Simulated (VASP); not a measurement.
# TaTc (Pm-3m) in VASP: a series of runs

Runs on TaTc. Level: r2SCAN. Tasks: relaxation of the atoms.

All numbers are computed with VASP 6.6.1; they aren't measurements. Logs are shortened: lines on timing, memory, paths and dates and some standing lists are left out, and cuts for length are marked.

## 1. The cell of the first run

It takes space group Pm-3m (No. 221, cubic). The conventional cell has a = 3.128 Å, b = 3.128 Å, c = 3.128 Å, α = 90.00°, β = 90.00°, γ = 90.00°. Ta (site symmetry m-3m) has 8 Tc at 2.71 Å and 6 Ta at 3.13 Å within 3.6 Å. Tc (site symmetry m-3m) has 8 Ta at 2.71 Å and 6 Tc at 3.13 Å within 3.6 Å.

## 2. Relaxation of the atoms, r2SCAN

POSCAR

```
TaTc
1.0
    3.1279868600      0.0000000000      0.0000000000
    0.0000000000      3.1279868600      0.0000000000
    0.0000000000      0.0000000000      3.1279868600
Ta Tc
1 1
Direct
    0.0000000000      0.0000000000      0.0000000000
    0.5000000000      0.5000000000      0.5000000000
```

INCAR.step1

```
SYSTEM = TaTc
PREC = Accurate
ENCUT = 520
ISMEAR = -1
SIGMA = 0.1
LREAL = .FALSE.
LASPH = .TRUE.
NELM = 100
GGA = PE
ALGO = Normal
EDIFF = 1E-4
LWAVE = .TRUE.
LCHARG = .FALSE.
```

INCAR.step2

```
SYSTEM = TaTc
PREC = Accurate
ENCUT = 520
EDIFF = 1E-6
ISMEAR = -1
SIGMA = 0.1
LREAL = .FALSE.
LASPH = .TRUE.
NELM = 100
ALGO = Normal
ISIF = 2
LWAVE = .FALSE.
LCHARG = .FALSE.
METAGGA = R2SCAN
LMIXTAU = .TRUE.
IBRION = 2
NSW = 50
EDIFFG = -0.01
ISTART = 1
```

KPOINTS

```
Automatic mesh
0
G
  11 11 11
  0 0 0
```

Potentials or basis: VASP PAW PBE potentials, release 64 (Ta_pv, Tc_pv).

Launch:

```console
$ cat potpaw_PBE.64/Ta_pv/POTCAR potpaw_PBE.64/Tc_pv/POTCAR > POTCAR
$ cp INCAR.step1 INCAR
$ mpirun -np 1 vasp_std > vasp.out
$ cp INCAR.step2 INCAR
$ mpirun -np 1 vasp_std > vasp.out
```

OUTCAR:

```text
SYSTEM = TaTc
   PREC = Accurate
   ENCUT = 520
   EDIFF = 1E-6
   ISMEAR = -1
   LREAL = .FALSE.
   LASPH = .TRUE.
   NELM = 100
   ISIF = 2
   METAGGA = R2SCAN
   IBRION = 2
   NSW = 50
   EDIFFG = -0.01
   ISTART = 1

 ion  position               nearest neighbor table
   1  0.000  0.000  0.000-   2 2.71   2 2.71   2 2.71   2 2.71   2 2.71   2 2.71   2 2.71   2 2.71

   2  0.500  0.500  0.500-   1 2.71   1 2.71   1 2.71   1 2.71   1 2.71   1 2.71   1 2.71   1 2.71

  LATTYP: Found a simple cubic cell.
 ALAT       =     3.1279868600

  Lattice vectors:

 A1 = (   3.1279868600,   0.0000000000,   0.0000000000)
 A2 = (   0.0000000000,   3.1279868600,   0.0000000000)
 A3 = (   0.0000000000,   0.0000000000,   3.1279868600)

Analysis of symmetry for initial positions (statically):
=====================================================================
 Subroutine PRICEL returns:
 Original cell was already a primitive cell.

 Routine SETGRP: Setting up the symmetry group for a
 simple cubic supercell.

 Subroutine GETGRP returns: Found 48 space group operations
 (whereof 48 operations were pure point group operations)
 out of a pool of 48 trial point group operations.

The static configuration has the point symmetry O_h .

Analysis of symmetry for dynamics (positions and initial velocities):
=====================================================================
 Subroutine PRICEL returns:
 Original cell was already a primitive cell.

 Routine SETGRP: Setting up the symmetry group for a
 simple cubic supercell.

 Subroutine GETGRP returns: Found 48 space group operations
 (whereof 48 operations were pure point group operations)
 out of a pool of 48 trial point group operations.

The dynamic configuration has the point symmetry O_h .

 Subroutine INISYM returns: Found 48 space group operations
 (whereof 48 operations are pure point group operations),
 and found     1 'primitive' translations

----------------------------------------------------------------------------------------

                                     Primitive cell

  volume of cell :      30.6052

  direct lattice vectors                    reciprocal lattice vectors
     3.127986860  0.000000000  0.000000000     0.319694438  0.000000000  0.000000000
     0.000000000  3.127986860  0.000000000     0.000000000  0.319694438  0.000000000
     0.000000000  0.000000000  3.127986860     0.000000000  0.000000000  0.319694438

  length of vectors
     3.127986860  3.127986860  3.127986860     0.319694438  0.319694438  0.319694438

  position of ions in fractional coordinates (direct lattice)
     0.000000000  0.000000000  0.000000000
     0.500000000  0.500000000  0.500000000

  ion indices of the primitive-cell ions
   primitive index   ion index
                 1           1
                 2           2

----------------------------------------------------------------------------------------

 KPOINTS: Automatic mesh

Automatic generation of k-mesh.
 Grid dimensions read from file:
 generate k-points for:   11   11   11

 Generating k-lattice:

  Cartesian coordinates                     Fractional coordinates (reciprocal lattice)
     0.029063131  0.000000000  0.000000000     0.090909091  0.000000000  0.000000000
     0.000000000  0.029063131  0.000000000     0.000000000  0.090909091  0.000000000
     0.000000000  0.000000000  0.029063131     0.000000000  0.000000000  0.090909091

  Length of vectors
     0.029063131  0.029063131  0.029063131

  Shift w.r.t. Gamma in fractional coordinates (k-lattice)
     0.000000000  0.000000000  0.000000000

 Subroutine IBZKPT returns following result:
 ===========================================

 Found     56 irreducible k-points:

 Following reciprocal coordinates:
            Coordinates               Weight
  0.000000  0.000000  0.000000      1.000000
  0.090909  0.000000  0.000000      6.000000
  0.181818  0.000000  0.000000      6.000000
  0.272727  0.000000  0.000000      6.000000
  0.363636  0.000000  0.000000      6.000000
  0.454545  0.000000  0.000000      6.000000
[... 16 lines left out ...]
  0.181818  0.090909  0.090909     24.000000
  0.272727  0.090909  0.090909     24.000000
 [... further k-points ...]
   k-points           NKPTS =     56   k-points in BZ     NKDIM =     56   number of bands    NBANDS=     16
   number of dos      NEDOS =    301   number of ions     NIONS =      2
   total plane-waves  NPLWV =  13824
   dimension x,y,z NGX =    24 NGY =   24 NGZ =   24
   dimension x,y,z NGXF=    48 NGYF=   48 NGZF=   48
   ions per type =               1   1
   NGX,Y,Z   is equivalent  to a cutoff of  12.76, 12.76, 12.76 a.u.
   NGXF,Y,Z  is equivalent  to a cutoff of  25.51, 25.51, 25.51 a.u.
 SYSTEM =  TaTc
   PREC   = accura    normal or accurate (medium, high low for compatibility)
   ISTART =      1    job   : 0-new  1-cont  2-samecut
   ICHARG =      0    charge: 1-file 2-atom 10-const
   ISPIN  =      1    spin polarized calculation?
   LNONCOLLINEAR =      F non collinear calculations
   LSORBIT =      F    spin-orbit coupling
   LASPH  =      T    aspherical Exc in radial PAW
   ENCUT  =  520.0 eV  38.22 Ry    6.18 a.u.   5.82  5.82  5.82*2*pi/ulx,y,z
   NELM   =    100;   NELMIN=  2; NELMDL=  0     # of ELM steps
   EDIFF  = 0.1E-05   stopping-criterion for ELM
   LREAL  =      F    real-space projection
   EDIFFG = -.1E-01   stopping-criterion for IOM
   NSW    =     50    number of steps for IOM
   IBRION =      2    ionic relax: 0-MD 1-quasi-New 2-CG
   NFREE  =      1    steps in history (QN), initial steepest desc. (CG)
   ISIF   =      2    stress and relaxation
   ISYM   =      2    0-nonsym 1-usesym 2-fastsym
   POTIM  = 0.5000    time-step for ionic-motion
   TEBEG  =    0.0;   TEEND  =   0.0 temperature during run
   PSTRESS=    0.0 pullay stress
   NELECT =      24.0000    total number of electrons
   NUPDOWN=      -1.0000    fix difference up-down
   EMIN   =  10.00;   EMAX   =-10.00  energy-range for DOS
   EFERMI =   0.00;   METHOD = LEGACY
   ISMEAR =    -1;   SIGMA  =   0.10  broadening in eV -4-tet -1-fermi 0-gaus
   EFERMI_NEDOS =   21; number of points for ismear=-14 and -15
   IALGO  =     38    algorithm
   IMIX   =      4    mixing-type and parameters
     AMIX     =   0.40;   BMIX     =  1.00
     AMIX_MAG =   1.60;   BMIX_MAG =  1.00
  volume/ion in A,a.u.               =      15.30       103.27
  Fermi-wavevector in a.u.,A,eV,Ry     =   1.509664  2.852851 31.008843  2.279086
  Thomas-Fermi vector in A             =   2.619956
   LORBIT       =      0    0 simple, 1 ext, 2 COOP (PROOUT), +10 PAW based schemes
   METAGGA = R2SCAN    functional components
   LHFCALC =     F    Hartree Fock is set to
   AEXX    =    0.0000 exact exchange contribution
   IVDW    =     0    specifies the selected vdW correction
   LEPSILON=     F    determine dielectric tensor
   LRPA    =     F    only Hartree local field effects (RPA)
 conjugate gradient relaxation of ions
 non-spin polarized calculation
  energy-cutoff  :      520.00
  volume of cell :       30.61
 maximum number of plane-waves:       840
 NGX is ok and might be reduce to    24
   NGX = 11   NGY = 11   NGZ = 11

 number of electron      23.9999998 magnetization

 Free energy of the ion-electron system (eV)
  ---------------------------------------------------
  ext. energy  EPLUGINS =         0.00000000
  ---------------------------------------------------
  free energy    TOTEN  =       -75.64530614 eV

  energy without entropy =      -75.63231641  energy(sigma->0) =      -75.63881127

 E-fermi :   9.7635     XC(G=0): -14.7232

 val. band max:        9.7555366794   @ k =   0.4545   0.3636   0.0000
 cond. band min:       9.8423269911   @ k =   0.3636   0.0909   0.0909
 fundamental gap:      0.0867903117
 Fermi energy:         9.7635186720

 k-point     1 :       0.0000    0.0000    0.0000
  band No.  band energies     occupation
      1     -30.2786      2.00000
      2     -30.2786      2.00000
      3     -30.2786      2.00000
      4     -25.7168      2.00000
      5     -25.7168      2.00000
      6     -25.7168      2.00000
[... 8 lines left out ...]
     15      15.2886      0.00000
     16      15.2886      0.00000

 k-point     2 :       0.0909    0.0000    0.0000
  band No.  band energies     occupation
      1     -30.2921      2.00000
      2     -30.2736      2.00000
      3     -30.2736      2.00000
      4     -25.7545      2.00000
      5     -25.7203      2.00000
      6     -25.7203      2.00000
[... 8 lines left out ...]
     15      14.5446      0.00000
     16      14.5446      0.00000

 k-point     3 :       0.1818    0.0000    0.0000
  band No.  band energies     occupation
      1     -30.3278      2.00000
      2     -30.2600      2.00000
      3     -30.2600      2.00000
      4     -25.8546      2.00000
      5     -25.7296      2.00000
      6     -25.7296      2.00000
[... 8 lines left out ...]
     15      13.2226      0.00000
     16      13.2226      0.00000

 k-point     4 :       0.2727    0.0000    0.0000
  band No.  band energies     occupation
      1     -30.3741      2.00000
      2     -30.2420      2.00000
      3     -30.2420      2.00000
      4     -25.9836      2.00000
      5     -25.7420      2.00000
      6     -25.7420      2.00000
[... 8 lines left out ...]
     15      11.9818      0.00000
     16      12.8196      0.00000
[... 324 lines left out ...]
 k-point    22 :       0.0909    0.0909    0.0909
  band No.  band energies     occupation
      1     -30.2925      2.00000
      2     -30.2925      2.00000
      3     -30.2667      2.00000
      4     -25.7875      2.00000
      5     -25.7431      2.00000
      6     -25.7431      2.00000
[... 8 lines left out ...]
     15      12.7219      0.00000
     16      14.5743      0.00000

 k-point    23 :       0.1818    0.0909    0.0909
  band No.  band energies     occupation
      1     -30.3307      2.00000
      2     -30.2780      2.00000
      3     -30.2614      2.00000
      4     -25.8634      2.00000
      5     -25.7575      2.00000
      6     -25.7535      2.00000
[... 8 lines left out ...]
     15      12.3058      0.00000
     16      13.2842      0.00000

 k-point    24 :       0.2727    0.0909    0.0909
  band No.  band energies     occupation
      1     -30.3802      2.00000
      2     -30.2590      2.00000
      3     -30.2549      2.00000
      4     -25.9756      2.00000
      5     -25.7674      2.00000
      6     -25.7615      2.00000
[... 8 lines left out ...]
     15      12.0974      0.00000
     16      12.6795      0.00000

 [... further k-points ...]

------------------------ aborting loop because EDIFF is reached ----------------------------------------

  FORCE on cell =-STRESS in cart. coord.  units (eV):
  Direction    XX          YY          ZZ          XY          YZ          ZX
  --------------------------------------------------------------------------------------
  -------------------------------------------------------------------------------------
  Total        2.5136865      2.5136865      2.5136865      0.0000000      0.0000000     -0.0000000
  in kB      131.5912247    131.5912247    131.5912247      0.0000000      0.0000000     -0.0000000
  external PRESSURE =     131.5912247 kB  Pullay stress =       0.0000000 kB

 VOLUME and BASIS-vectors are now :
 -----------------------------------------------------------------------------
  energy-cutoff  :      520.00
  volume of cell :       30.61
      direct lattice vectors                 reciprocal lattice vectors
     3.127986860  0.000000000  0.000000000     0.319694438  0.000000000  0.000000000
     0.000000000  3.127986860  0.000000000     0.000000000  0.319694438  0.000000000
     0.000000000  0.000000000  3.127986860     0.000000000  0.000000000  0.319694438

 POSITION                                       TOTAL-FORCE (eV/Angst)
 -----------------------------------------------------------------------------------
      0.00000      0.00000      0.00000         0.000000      0.000000      0.000000
      1.56399      1.56399      1.56399         0.000000      0.000000      0.000000
 -----------------------------------------------------------------------------------
    total drift:                                0.000000      0.000000     -0.000000

  FREE ENERGIE OF THE ION-ELECTRON SYSTEM (eV)
  ---------------------------------------------------
  free  energy   TOTEN  =       -75.6453061367 eV

  energy  without entropy=      -75.6323164132  energy(sigma->0) =      -75.63881127

 reached required accuracy - stopping structural energy minimisation
```

Wall time 35 s (1 thread of AMD EPYC 9R45 (Zen 5), shared host); peak memory 0.14 GiB.

What came out:

```
Free energy             : -75.6453 eV
Pressure after relaxing : 13.2 GPa
Band gap on the k mesh  : zero (bands 12 and 13 overlap by 1.62 eV)
```

Final structure:
```
Ta Tc
1.0
     3.12799    0.00000    0.00000
     0.00000    3.12799    0.00000
     0.00000    0.00000    3.12799
Ta Tc
1 1
Direct
  0.00000 0.00000 0.00000
  0.50000 0.50000 0.50000
```

Caveat: the relaxation stopped at its first step, so nothing moved; the PAW data sets were made with another functional, which shifts forces and pressure a little; spin-orbit coupling is left out, which moves the levels of the heavy elements.

## 3. Relaxation of the atoms, r2SCAN

This run uses another cell than the first one, of 15.62 Å³/atom.

POSCAR

```
TaTc
1.0
    3.1495598700      0.0000000000      0.0000000000
    0.0000000000      3.1495598700      0.0000000000
    0.0000000000      0.0000000000      3.1495598700
Ta Tc
1 1
Direct
    0.0000000000      0.0000000000      0.0000000000
    0.5000000000      0.5000000000      0.5000000000
```

INCAR.step1

```
  PREC = Accurate
  ENCUT = 520
  ISMEAR = -1
  SIGMA = 0.1
  LREAL = F
  LASPH = T
  NELM = 100
  GGA = PE
  ALGO = Normal
  EDIFF = 1E-4
  LWAVE = T
  LCHARG = F
```

INCAR.step2

```
  PREC = Accurate
  ENCUT = 520
  EDIFF = 1E-6
  ISMEAR = -1
  SIGMA = 0.1
  LREAL = F
  LASPH = T
  NELM = 100
  ALGO = Normal
  ISIF = 2
  LWAVE = F
  LCHARG = F
  METAGGA = R2SCAN
  LMIXTAU = T
  IBRION = 2
  NSW = 50
  EDIFFG = -0.01
  ISTART = 1
```

KPOINTS

```
Automatic mesh
0
Gamma
  11 11 11
```

Potentials or basis: VASP PAW PBE potentials, release 64 (Ta_pv, Tc_pv).

Launch:

```console
$ cat potpaw_PBE.64/Ta_pv/POTCAR potpaw_PBE.64/Tc_pv/POTCAR > POTCAR
$ cp INCAR.step1 INCAR
$ mpirun -np 1 vasp_std > vasp.out
$ cp INCAR.step2 INCAR
$ mpirun -np 1 vasp_std > vasp.out
```

OUTCAR:

```text
PREC = Accurate
   ENCUT = 520
   EDIFF = 1E-6
   ISMEAR = -1
   LREAL = F
   LASPH = T
   NELM = 100
   ISIF = 2
   METAGGA = R2SCAN
   IBRION = 2
   NSW = 50
   EDIFFG = -0.01
   ISTART = 1

 ion  position               nearest neighbor table
   1  0.000  0.000  0.000-   2 2.73   2 2.73   2 2.73   2 2.73   2 2.73   2 2.73   2 2.73   2 2.73

   2  0.500  0.500  0.500-   1 2.73   1 2.73   1 2.73   1 2.73   1 2.73   1 2.73   1 2.73   1 2.73
[... 651 lines left out ...]

  FORCE on cell =-STRESS in cart. coord.  units (eV):
  Direction    XX          YY          ZZ          XY          YZ          ZX
  --------------------------------------------------------------------------------------
  -------------------------------------------------------------------------------------
  Total        1.3028142      1.3028142      1.3028142      0.0000000     -0.0000000      0.0000000
  in kB       66.8103068     66.8103068     66.8103068      0.0000000     -0.0000000      0.0000000
  external PRESSURE =      66.8103068 kB  Pullay stress =       0.0000000 kB

 VOLUME and BASIS-vectors are now :
 -----------------------------------------------------------------------------
  energy-cutoff  :      520.00
  volume of cell :       31.24
      direct lattice vectors                 reciprocal lattice vectors
     3.149559870  0.000000000  0.000000000     0.317504680  0.000000000  0.000000000
     0.000000000  3.149559870  0.000000000     0.000000000  0.317504680  0.000000000
     0.000000000  0.000000000  3.149559870     0.000000000  0.000000000  0.317504680

 POSITION                                       TOTAL-FORCE (eV/Angst)
 -----------------------------------------------------------------------------------
      0.00000      0.00000      0.00000         0.000000      0.000000      0.000000
      1.57478      1.57478      1.57478         0.000000      0.000000      0.000000
 -----------------------------------------------------------------------------------
    total drift:                                0.000000      0.000000     -0.000000

  FREE ENERGIE OF THE ION-ELECTRON SYSTEM (eV)
  ---------------------------------------------------
  free  energy   TOTEN  =       -75.6852800756 eV

  energy  without entropy=      -75.6727382255  energy(sigma->0) =      -75.67900915

 reached required accuracy - stopping structural energy minimisation
```

OUTCAR.step1:

```text
PREC = Accurate
   ENCUT = 520
   ISMEAR = -1
   LREAL = F
   LASPH = T
   NELM = 100
[... 676 lines left out ...]
 -----------------------------------------------------------------------------------
      0.00000      0.00000      0.00000         0.000000      0.000000      0.000000
      1.57478      1.57478      1.57478         0.000000      0.000000      0.000000
 -----------------------------------------------------------------------------------
    total drift:                                0.000000      0.000000     -0.000000

  FREE ENERGIE OF THE ION-ELECTRON SYSTEM (eV)
  ---------------------------------------------------
  free  energy   TOTEN  =       -23.1190040534 eV

  energy  without entropy=      -23.1028893515  energy(sigma->0) =      -23.11094670
```

OSZICAR.step1:

```text
N       E                     dE             d eps       ncg     rms          rms(c)
DAV:   1     0.240390246661E+03    0.24039E+03   -0.14596E+04  1792   0.157E+03
DAV:   2    -0.194898681663E+02   -0.25988E+03   -0.25779E+03  2248   0.433E+02
DAV:   3    -0.242450528610E+02   -0.47552E+01   -0.47388E+01  2168   0.648E+01
DAV:   4    -0.242855827252E+02   -0.40530E-01   -0.40454E-01  2208   0.603E+00
DAV:   5    -0.242859862788E+02   -0.40355E-03   -0.40354E-03  2096   0.544E-01    0.228E+01
DAV:   6    -0.233684023418E+02    0.91758E+00   -0.16888E+00  1880   0.130E+01    0.952E+00
DAV:   7    -0.231962045080E+02    0.17220E+00   -0.15969E+00  2184   0.815E+00    0.296E+00
DAV:   8    -0.231220432870E+02    0.74161E-01   -0.61599E-01  2136   0.479E+00    0.778E-01
DAV:   9    -0.231190008598E+02    0.30424E-02   -0.15735E-02  1976   0.106E+00    0.110E-01
DAV:  10    -0.231190040534E+02   -0.31936E-05   -0.58903E-04  1984   0.189E-01
   1 F= -.23119004E+02 E0= -.23110947E+02  d E =-.161147E-01
```

Wall time 35 s (1 thread of AMD EPYC 9R45 (Zen 5), shared host); peak memory 0.14 GiB.

What came out:

```yaml
Free_energy: -75.6853 eV
Pressure_after_relaxing: 6.7 GPa
Band_gap_on_the_k_mesh: zero (bands 12 and 13 overlap by 1.51 eV)
```

Final structure:
```xyz
2
Lattice="3.1496 0.0000 0.0000 0.0000 3.1496 0.0000 0.0000 0.0000 3.1496" Properties=species:S:1:pos:R:3 pbc="T T T"
Ta    0.0000    0.0000    0.0000
Tc    1.5748    1.5748    1.5748
```

Caveat: the relaxation stopped at its first step, so nothing moved; the PAW data sets were made with another functional, which shifts forces and pressure a little; spin-orbit coupling is left out, which moves the levels of the heavy elements.

The gap in the log of VASP goes by the Fermi energy; the results here count the filled bands.